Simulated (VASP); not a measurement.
Wanted: the native input for a VASP 6.6.1 run.

```
Task                   : relaxation of cell and atoms
Functional             : LDA
Potentials or basis    : VASP PAW LDA potentials, release 64 (Ru_pv, Rh_pv)
Cutoff                 : 600 eV
k mesh                 : 12 × 12 × 7
Occupations            : fermi-dirac, width 0.1 eV
Spin                   : no spin polarisation
Dipole correction      : no
Further INCAR settings : ALGO = Normal; EDIFF = 1e-06; IBRION = 2; EDIFFG = -0.03; NSW = 80; ISIF = 3
```

The structure of RuRh lies in POSCAR:

```
RuRh
1.0
    2.7094200000      0.0000000000      0.0000000000
   -1.3547100000      2.3464200000      0.0000000000
    0.0000000000      0.0000000000      4.2983700000
Ru Rh
1 1
Direct
    0.0000000000      0.0000000000      0.5000000000
    0.6666666667      0.3333333333      0.0000000000
```

The input as run:

INCAR

```
  ALGO = Normal
  EDIFF = 1E-6
  EDIFFG = -0.03
  ENCUT = 600
  GGA = CA
  IBRION = 2
  ISIF = 3
  ISMEAR = -1
  LASPH = True
  LCHARG = False
  LREAL = False
  LWAVE = False
  NELM = 100
  NSW = 80
  PREC = Accurate
  SIGMA = 0.1
```

KPOINTS

```
k-points
0
Gamma
  12 12 7
```

Potentials or basis: VASP PAW LDA potentials, release 64 (Ru_pv, Rh_pv).

Command:

```console
$ cat potpaw_LDA.64/Ru_pv/POTCAR potpaw_LDA.64/Rh_pv/POTCAR > POTCAR
$ mpirun -np 1 vasp_std > vasp.out
```

It gave:

| Quantity | Value |
| --- | --- |
| Relaxed volume | 13.20 Å³/atom |
| Relaxed cell | a = 2.673 Å, b = 2.673 Å, c = 4.266 Å, α = 90.00°, β = 90.00°, γ = 120.00° |
| Space group after relaxing (to 0.1 Å) | P-6m2 (No. 187) |
| Energy gained by relaxing | 16.0 meV/atom |
| Ionic steps | 6 |
| Pressure after relaxing | 0.2 GPa |
| Band gap on the k mesh | zero (an odd number of electrons rules out a gap without spin polarisation) |

Run time: 3.7 min on 1 thread of Intel Xeon 8259CL, with other jobs on the host, peak memory 0.19 GiB.
